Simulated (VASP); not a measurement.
# KRb2RhF6 (Fm-3m) in VASP: single point with r2SCAN

Aim: the single point of KRb2RhF6 with r2SCAN.

Program: VASP 6.6.1. These are calculated values, not measurements. Logs are shortened: lines on timing, memory, paths and dates and some standing lists are left out, and cuts for length are marked.

## (1) The cell of the first run

It takes space group Fm-3m (No. 225, cubic). Conventional cell: a = 8.789 Å, b = 8.789 Å, c = 8.789 Å, α = 90.00°, β = 90.00°, γ = 90.00°. Within 3.2 Å of K (site symmetry m-3m) lie 6 F at 2.43 Å. F (site symmetry 4mm) has 1 Rh at 1.97 Å and 1 K at 2.43 Å within 2.6 Å. Within 2.6 Å of Rh (site symmetry m-3m) lie 6 F at 1.97 Å. Rb (site symmetry -43m) has 12 F at 3.12 Å and 4 K at 3.81 Å and 4 Rh at 3.81 Å within 4.1 Å.

## (2) Single point, r2SCAN

Contents of POSCAR:

```
KRb2RhF6
1.0
    0.0000000000      4.3945840000      4.3945840000
    4.3945840000      0.0000000000      4.3945840000
    4.3945840000      4.3945840000      0.0000000000
K F Rh Rb
1 6 1 2
Direct
    0.5000000000      0.5000000000      0.5000000000
    0.7760000000      0.2240000000      0.2240000000
    0.2240000000      0.7760000000      0.2240000000
    0.2240000000      0.7760000000      0.7760000000
    0.7760000000      0.2240000000      0.7760000000
    0.2240000000      0.2240000000      0.7760000000
    0.7760000000      0.7760000000      0.2240000000
    0.0000000000      0.0000000000      0.0000000000
    0.2500000000      0.2500000000      0.2500000000
    0.7500000000      0.7500000000      0.7500000000
```

Contents of INCAR.step1:

```
PREC = Accurate ; ENCUT = 520
ISMEAR = -1 ; SIGMA = 0.1
LREAL = F ; LASPH = T
NELM = 80 ; NBANDS = 53
GGA = PE ; ALGO = Normal
EDIFF = 1E-4 ; LWAVE = T
LCHARG = F
```

Contents of INCAR.step2:

```
PREC = Accurate ; ENCUT = 520
EDIFF = 1E-7 ; ISMEAR = -1
SIGMA = 0.1 ; LREAL = F
LASPH = T ; NELM = 80
ALGO = Normal ; ISIF = 2
LWAVE = F ; LCHARG = T
METAGGA = R2SCAN ; LMIXTAU = T
LELF = T ; LVHAR = T
NBANDS = 53 ; ISTART = 1
```

Contents of KPOINTS:

```
regular mesh
0
Gamma
  5 5 5
```

Potentials or basis: VASP PAW PBE potentials, release 64 (K_sv, F, Rh_pv, Rb_sv).

Run with:

```
> cat potpaw_PBE.64/K_sv/POTCAR potpaw_PBE.64/F/POTCAR potpaw_PBE.64/Rh_pv/POTCAR potpaw_PBE.64/Rb_sv/POTCAR > POTCAR
> cp INCAR.step1 INCAR
> mpirun -np 1 vasp_std > vasp.out
> cp INCAR.step2 INCAR
> mpirun -np 1 vasp_std > vasp.out
```

OUTCAR:

```text
PREC = Accurate
   ENCUT = 520
   EDIFF = 1E-7
   ISMEAR = -1
   LREAL = F
   LASPH = T
   NELM = 80
   ISIF = 2
   METAGGA = R2SCAN
   ISTART = 1

 ion  position               nearest neighbor table
   1  0.500  0.500  0.500-   2 2.43   3 2.43   4 2.43   5 2.43   6 2.43   7 2.43   9 3.81   9 3.81
                             9 3.81   9 3.81  10 3.81  10 3.81  10 3.81  10 3.81
   2  0.776  0.224  0.224-   8 1.97   1 2.43   9 3.12   9 3.12  10 3.12  10 3.12
   3  0.224  0.776  0.224-   8 1.97   1 2.43   9 3.12   9 3.12  10 3.12  10 3.12
   4  0.224  0.776  0.776-   8 1.97   1 2.43  10 3.12  10 3.12   9 3.12   9 3.12
   5  0.776  0.224  0.776-   8 1.97   1 2.43  10 3.12  10 3.12   9 3.12   9 3.12
   6  0.224  0.224  0.776-   8 1.97   1 2.43  10 3.12  10 3.12   9 3.12   9 3.12
   7  0.776  0.776  0.224-   8 1.97   1 2.43  10 3.12  10 3.12   9 3.12   9 3.12
   8  0.000  0.000  0.000-   2 1.97   3 1.97   4 1.97   5 1.97   6 1.97   7 1.97  10 3.81  10 3.81
                            10 3.81   9 3.81  10 3.81   9 3.81   9 3.81   9 3.81
   9  0.250  0.250  0.250-   2 3.12   3 3.12   2 3.12   3 3.12   4 3.12   7 3.12   4 3.12   5 3.12
                             6 3.12   7 3.12   5 3.12   6 3.12   1 3.81   8 3.81   8 3.81   8 3.81
  10  0.750  0.750  0.750-   4 3.12   5 3.12   5 3.12   4 3.12   3 3.12   7 3.12   2 3.12   7 3.12
                             6 3.12   3 3.12   2 3.12   6 3.12   1 3.81   8 3.81   1 3.81   8 3.81

  LATTYP: Found a face centered cubic cell.
 ALAT       =     8.7891680000

  Lattice vectors:

 A1 = (   0.0000000000,   4.3945840000,   4.3945840000)
 A2 = (   4.3945840000,   0.0000000000,   4.3945840000)
 A3 = (   4.3945840000,   4.3945840000,   0.0000000000)

Analysis of symmetry for initial positions (statically):
=====================================================================
 Subroutine PRICEL returns:
 Original cell was already a primitive cell.

 Routine SETGRP: Setting up the symmetry group for a
 face centered cubic supercell.

 Subroutine GETGRP returns: Found 48 space group operations
[... 9 lines left out ...]

 Routine SETGRP: Setting up the symmetry group for a
 face centered cubic supercell.

 Subroutine GETGRP returns: Found 48 space group operations
[... 11 lines left out ...]
                                     Primitive cell

  volume of cell :     169.7397

  direct lattice vectors                    reciprocal lattice vectors
     0.000000000  4.394584000  4.394584000    -0.113776412  0.113776412  0.113776412
     4.394584000  0.000000000  4.394584000     0.113776412 -0.113776412  0.113776412
     4.394584000  4.394584000  0.000000000     0.113776412  0.113776412 -0.113776412

  length of vectors
     6.214880294  6.214880294  6.214880294     0.197066526  0.197066526  0.197066526

  position of ions in fractional coordinates (direct lattice)
     0.500000000  0.500000000  0.500000000
     0.776000000  0.224000000  0.224000000
     0.224000000  0.776000000  0.224000000
     0.224000000  0.776000000  0.776000000
     0.776000000  0.224000000  0.776000000
     0.224000000  0.224000000  0.776000000
     0.776000000  0.776000000  0.224000000
     0.000000000  0.000000000  0.000000000
     0.250000000  0.250000000  0.250000000
     0.750000000  0.750000000  0.750000000

  ion indices of the primitive-cell ions
   primitive index   ion index
                 1           1
                 2           2
                 3           3
                 4           4
                 5           5
                 6           6
                 7           7
                 8           8
                 9           9
                10          10

----------------------------------------------------------------------------------------

 KPOINTS: regular mesh

Automatic generation of k-mesh.
 Grid dimensions read from file:
 generate k-points for:    5    5    5

 Generating k-lattice:

  Cartesian coordinates                     Fractional coordinates (reciprocal lattice)
    -0.022755282  0.022755282  0.022755282     0.200000000  0.000000000  0.000000000
     0.022755282 -0.022755282  0.022755282     0.000000000  0.200000000  0.000000000
     0.022755282  0.022755282 -0.022755282     0.000000000  0.000000000  0.200000000

  Length of vectors
     0.039413305  0.039413305  0.039413305

  Shift w.r.t. Gamma in fractional coordinates (k-lattice)
     0.000000000  0.000000000  0.000000000

 Subroutine IBZKPT returns following result:
 ===========================================

 Found     10 irreducible k-points:

 Following reciprocal coordinates:
            Coordinates               Weight
  0.000000  0.000000  0.000000      1.000000
  0.200000  0.000000  0.000000      8.000000
  0.400000  0.000000  0.000000      8.000000
  0.200000  0.200000  0.000000      6.000000
  0.400000  0.200000  0.000000     24.000000
 -0.400000  0.200000  0.000000     24.000000
 -0.200000  0.200000  0.000000     12.000000
  0.400000  0.400000  0.000000      6.000000
 -0.400000  0.400000  0.000000     12.000000
 -0.400000  0.400000  0.200000     24.000000
   k-points           NKPTS =     10   k-points in BZ     NKDIM =     10   number of bands    NBANDS=     53
   number of dos      NEDOS =    301   number of ions     NIONS =     10
   total plane-waves  NPLWV = 110592
   dimension x,y,z NGX =    48 NGY =   48 NGZ =   48
   dimension x,y,z NGXF=    96 NGYF=   96 NGZF=   96
   ions per type =               1   6   1   2
   NGX,Y,Z   is equivalent  to a cutoff of  12.84, 12.84, 12.84 a.u.
   NGXF,Y,Z  is equivalent  to a cutoff of  25.68, 25.68, 25.68 a.u.
 SYSTEM =  unknown system
   PREC   = accura    normal or accurate (medium, high low for compatibility)
   ISTART =      1    job   : 0-new  1-cont  2-samecut
   ICHARG =      0    charge: 1-file 2-atom 10-const
   ISPIN  =      1    spin polarized calculation?
   LNONCOLLINEAR =      F non collinear calculations
   LSORBIT =      F    spin-orbit coupling
   LASPH  =      T    aspherical Exc in radial PAW
   ENCUT  =  520.0 eV  38.22 Ry    6.18 a.u.  11.56 11.56 11.56*2*pi/ulx,y,z
   NELM   =     80;   NELMIN=  2; NELMDL=  0     # of ELM steps
   EDIFF  = 0.1E-06   stopping-criterion for ELM
   LREAL  =      F    real-space projection
   EDIFFG = 0.1E-05   stopping-criterion for IOM
   NSW    =      0    number of steps for IOM
   IBRION =     -1    ionic relax: 0-MD 1-quasi-New 2-CG
   NFREE  =      0    steps in history (QN), initial steepest desc. (CG)
   ISIF   =      2    stress and relaxation
   ISYM   =      2    0-nonsym 1-usesym 2-fastsym
   POTIM  = 0.5000    time-step for ionic-motion
   TEBEG  =    0.0;   TEEND  =   0.0 temperature during run
   PSTRESS=    0.0 pullay stress
   NELECT =      84.0000    total number of electrons
   NUPDOWN=      -1.0000    fix difference up-down
   EMIN   =  10.00;   EMAX   =-10.00  energy-range for DOS
   EFERMI =   0.00;   METHOD = LEGACY
   ISMEAR =    -1;   SIGMA  =   0.10  broadening in eV -4-tet -1-fermi 0-gaus
   EFERMI_NEDOS =   21; number of points for ismear=-14 and -15
   IALGO  =     38    algorithm
   IMIX   =      4    mixing-type and parameters
     AMIX     =   0.40;   BMIX     =  1.00
     AMIX_MAG =   1.60;   BMIX_MAG =  1.00
  volume/ion in A,a.u.               =      16.97       114.55
  Fermi-wavevector in a.u.,A,eV,Ry     =   1.294912  2.447028 22.814199  1.676796
  Thomas-Fermi vector in A             =   2.426465
   LORBIT       =      0    0 simple, 1 ext, 2 COOP (PROOUT), +10 PAW based schemes
   METAGGA = R2SCAN    functional components
   LHFCALC =     F    Hartree Fock is set to
   AEXX    =    0.0000 exact exchange contribution
   IVDW    =     0    specifies the selected vdW correction
   LEPSILON=     F    determine dielectric tensor
   LRPA    =     F    only Hartree local field effects (RPA)
 non-spin polarized calculation
  energy-cutoff  :      520.00
  volume of cell :      169.74
 maximum number of plane-waves:      4621
 NGX is ok and might be reduce to    48
   NGX = 23   NGY = 23   NGZ = 23

 number of electron      84.0000011 magnetization

 Free energy of the ion-electron system (eV)
  ---------------------------------------------------
  ext. energy  EPLUGINS =         0.00000000
  ---------------------------------------------------
  free energy    TOTEN  =      -102.75711504 eV

  energy without entropy =     -102.75711181  energy(sigma->0) =     -102.75711342

 E-fermi :   1.8961     XC(G=0):  -9.6071

 val. band max:        0.3880963722   @ k =   0.4000   0.4000   0.0000
 cond. band min:       3.3043614048   @ k =  -0.4000   0.4000   0.0000
 fundamental gap:      2.9162650326
 Fermi energy:         1.8960672707

 k-point     1 :       0.0000    0.0000    0.0000
  band No.  band energies     occupation
      1     -47.1389      2.00000
      2     -47.1389      2.00000
      3     -47.1388      2.00000
      4     -28.6447      2.00000
      5     -25.9692      2.00000
      6     -25.9179      2.00000
[... 45 lines left out ...]
     52       9.1908      0.00000
     53       9.1908      0.00000

 k-point     2 :       0.2000    0.0000    0.0000
  band No.  band energies     occupation
      1     -47.1389      2.00000
      2     -47.1389      2.00000
      3     -47.1388      2.00000
      4     -28.6439      2.00000
      5     -25.9625      2.00000
      6     -25.9208      2.00000
[... 45 lines left out ...]
     52       9.1732      0.00000
     53       9.1733      0.00000

 k-point     3 :       0.4000    0.0000    0.0000
  band No.  band energies     occupation
      1     -47.1389      2.00000
      2     -47.1389      2.00000
      3     -47.1388      2.00000
      4     -28.6426      2.00000
      5     -25.9466      2.00000
      6     -25.9305      2.00000
[... 45 lines left out ...]
     52       8.9957      0.00000
     53       9.0036      0.00000

 k-point     4 :       0.2000    0.2000    0.0000
  band No.  band energies     occupation
      1     -47.1389      2.00000
      2     -47.1389      2.00000
      3     -47.1388      2.00000
      4     -28.6437      2.00000
      5     -25.9608      2.00000
      6     -25.9211      2.00000
[... 45 lines left out ...]
     52       9.3934      0.00000
     53       9.3934      0.00000

 k-point     5 :       0.4000    0.2000    0.0000
  band No.  band energies     occupation
      1     -47.1389      2.00000
      2     -47.1389      2.00000
      3     -47.1388      2.00000
      4     -28.6427      2.00000
      5     -25.9495      2.00000
      6     -25.9269      2.00000
[... 45 lines left out ...]
     52       9.3006      0.00000
     53       9.4807      0.00000

 k-point     6 :      -0.4000    0.2000    0.0000
  band No.  band energies     occupation
      1     -47.1389      2.00000
      2     -47.1389      2.00000
      3     -47.1388      2.00000
      4     -28.6423      2.00000
      5     -25.9390      2.00000
      6     -25.9354      2.00000
[... 45 lines left out ...]
     52       9.2130      0.00000
     53       9.3827      0.00000

 k-point     7 :      -0.2000    0.2000    0.0000
  band No.  band energies     occupation
      1     -47.1389      2.00000
      2     -47.1389      2.00000
      3     -47.1388      2.00000
      4     -28.6430      2.00000
      5     -25.9533      2.00000
      6     -25.9254      2.00000
[... 45 lines left out ...]
     52       8.9552      0.00000
     53       9.4019      0.00000

 k-point     8 :       0.4000    0.4000    0.0000
  band No.  band energies     occupation
      1     -47.1389      2.00000
      2     -47.1389      2.00000
      3     -47.1388      2.00000
      4     -28.6426      2.00000
      5     -25.9470      2.00000
      6     -25.9264      2.00000
[... 45 lines left out ...]
     52       9.8960      0.00000
     53       9.8960      0.00000

 k-point     9 :      -0.4000    0.4000    0.0000
  band No.  band energies     occupation
      1     -47.1389      2.00000
      2     -47.1389      2.00000
      3     -47.1388      2.00000
      4     -28.6423      2.00000
      5     -25.9414      2.00000
      6     -25.9307      2.00000
[... 45 lines left out ...]
     52       9.6718      0.00000
     53       9.7155      0.00000

 k-point    10 :      -0.4000    0.4000    0.2000
  band No.  band energies     occupation
      1     -47.1389      2.00000
      2     -47.1389      2.00000
      3     -47.1388      2.00000
      4     -28.6423      2.00000
      5     -25.9408      2.00000
      6     -25.9322      2.00000
[... 45 lines left out ...]
     52       9.3837      0.00000
     53       9.7834      0.00000

------------------------ aborting loop because EDIFF is reached ----------------------------------------

  FORCE on cell =-STRESS in cart. coord.  units (eV):
  Direction    XX          YY          ZZ          XY          YZ          ZX
  --------------------------------------------------------------------------------------
  -------------------------------------------------------------------------------------
  Total        2.2460745      2.2460745      2.2460745      0.0000000      0.0000000     -0.0000000
  in kB       21.2007604     21.2007604     21.2007604      0.0000000      0.0000000     -0.0000000
  external PRESSURE =      21.2007604 kB  Pullay stress =       0.0000000 kB

 VOLUME and BASIS-vectors are now :
 -----------------------------------------------------------------------------
  energy-cutoff  :      520.00
  volume of cell :      169.74
      direct lattice vectors                 reciprocal lattice vectors
     0.000000000  4.394584000  4.394584000    -0.113776412  0.113776412  0.113776412
     4.394584000  0.000000000  4.394584000     0.113776412 -0.113776412  0.113776412
     4.394584000  4.394584000  0.000000000     0.113776412  0.113776412 -0.113776412

 POSITION                                       TOTAL-FORCE (eV/Angst)
 -----------------------------------------------------------------------------------
      4.39458      4.39458      4.39458         0.000000      0.000000     -0.000000
      1.96877      4.39458      4.39458         0.102044      0.000000     -0.000000
      4.39458      1.96877      4.39458         0.000000      0.102044     -0.000000
      6.82039      4.39458      4.39458        -0.102044      0.000000     -0.000000
      4.39458      6.82039      4.39458         0.000000     -0.102044     -0.000000
      4.39458      4.39458      1.96877         0.000000      0.000000      0.102044
      4.39458      4.39458      6.82039         0.000000      0.000000     -0.102044
      0.00000      0.00000      0.00000         0.000000      0.000000     -0.000000
      2.19729      2.19729      2.19729         0.000000      0.000000      0.000000
      6.59188      6.59188      6.59188        -0.000000     -0.000000     -0.000000
 -----------------------------------------------------------------------------------
    total drift:                                0.000000      0.000000      0.000000

  FREE ENERGIE OF THE ION-ELECTRON SYSTEM (eV)
  ---------------------------------------------------
  free  energy   TOTEN  =      -102.7571150364 eV

  energy  without entropy=     -102.7571118133  energy(sigma->0) =     -102.75711342
```

Run time: 6.7 min. Hardware: 1 thread of Intel Xeon Platinum 8259CL at 2.50GHz (Skylake/Cascade Lake), shared host; peak memory 0.41 GiB.

Results:

| Item | Value |
| --- | --- |
| Free energy | -102.7571 eV |
| Pressure | 2.1 GPa |
| Largest force | 0.102 eV/Å |
| Band gap on the k mesh | 2.92 eV |

Forces on the atoms (eV/Å):
```
K    0.000  0.000  0.000
F    0.102  0.000  0.000
F    0.000  0.102  0.000
F   -0.102  0.000  0.000
F    0.000 -0.102  0.000
F    0.000  0.000  0.102
F    0.000  0.000 -0.102
Rh   0.000  0.000  0.000
Rb   0.000  0.000  0.000
Rb   0.000  0.000  0.000
```

Levels at points of the mesh, in eV from the valence-band top:
| k point | band 38 | band 39 | band 40 | band 41 | band 42 | band 43 | band 44 | band 45 | band 46 | band 47 |
| --- | --- | --- | --- | --- | --- | --- | --- | --- | --- | --- |
| (0.00, 0.00, 0.00) | -3.15 | -3.15 | -0.12 | -0.12 | -0.12 | 2.99 | 2.99 | 4.70 | 7.05 | 7.05 |

Caveat: the PAW data sets were made with another functional, which shifts forces and pressure a little; an odd mesh through Γ misses points on the zone boundary, where band edges can lie. r2SCAN opens gaps a little over a GGA but as a rule still falls short of measured ones.
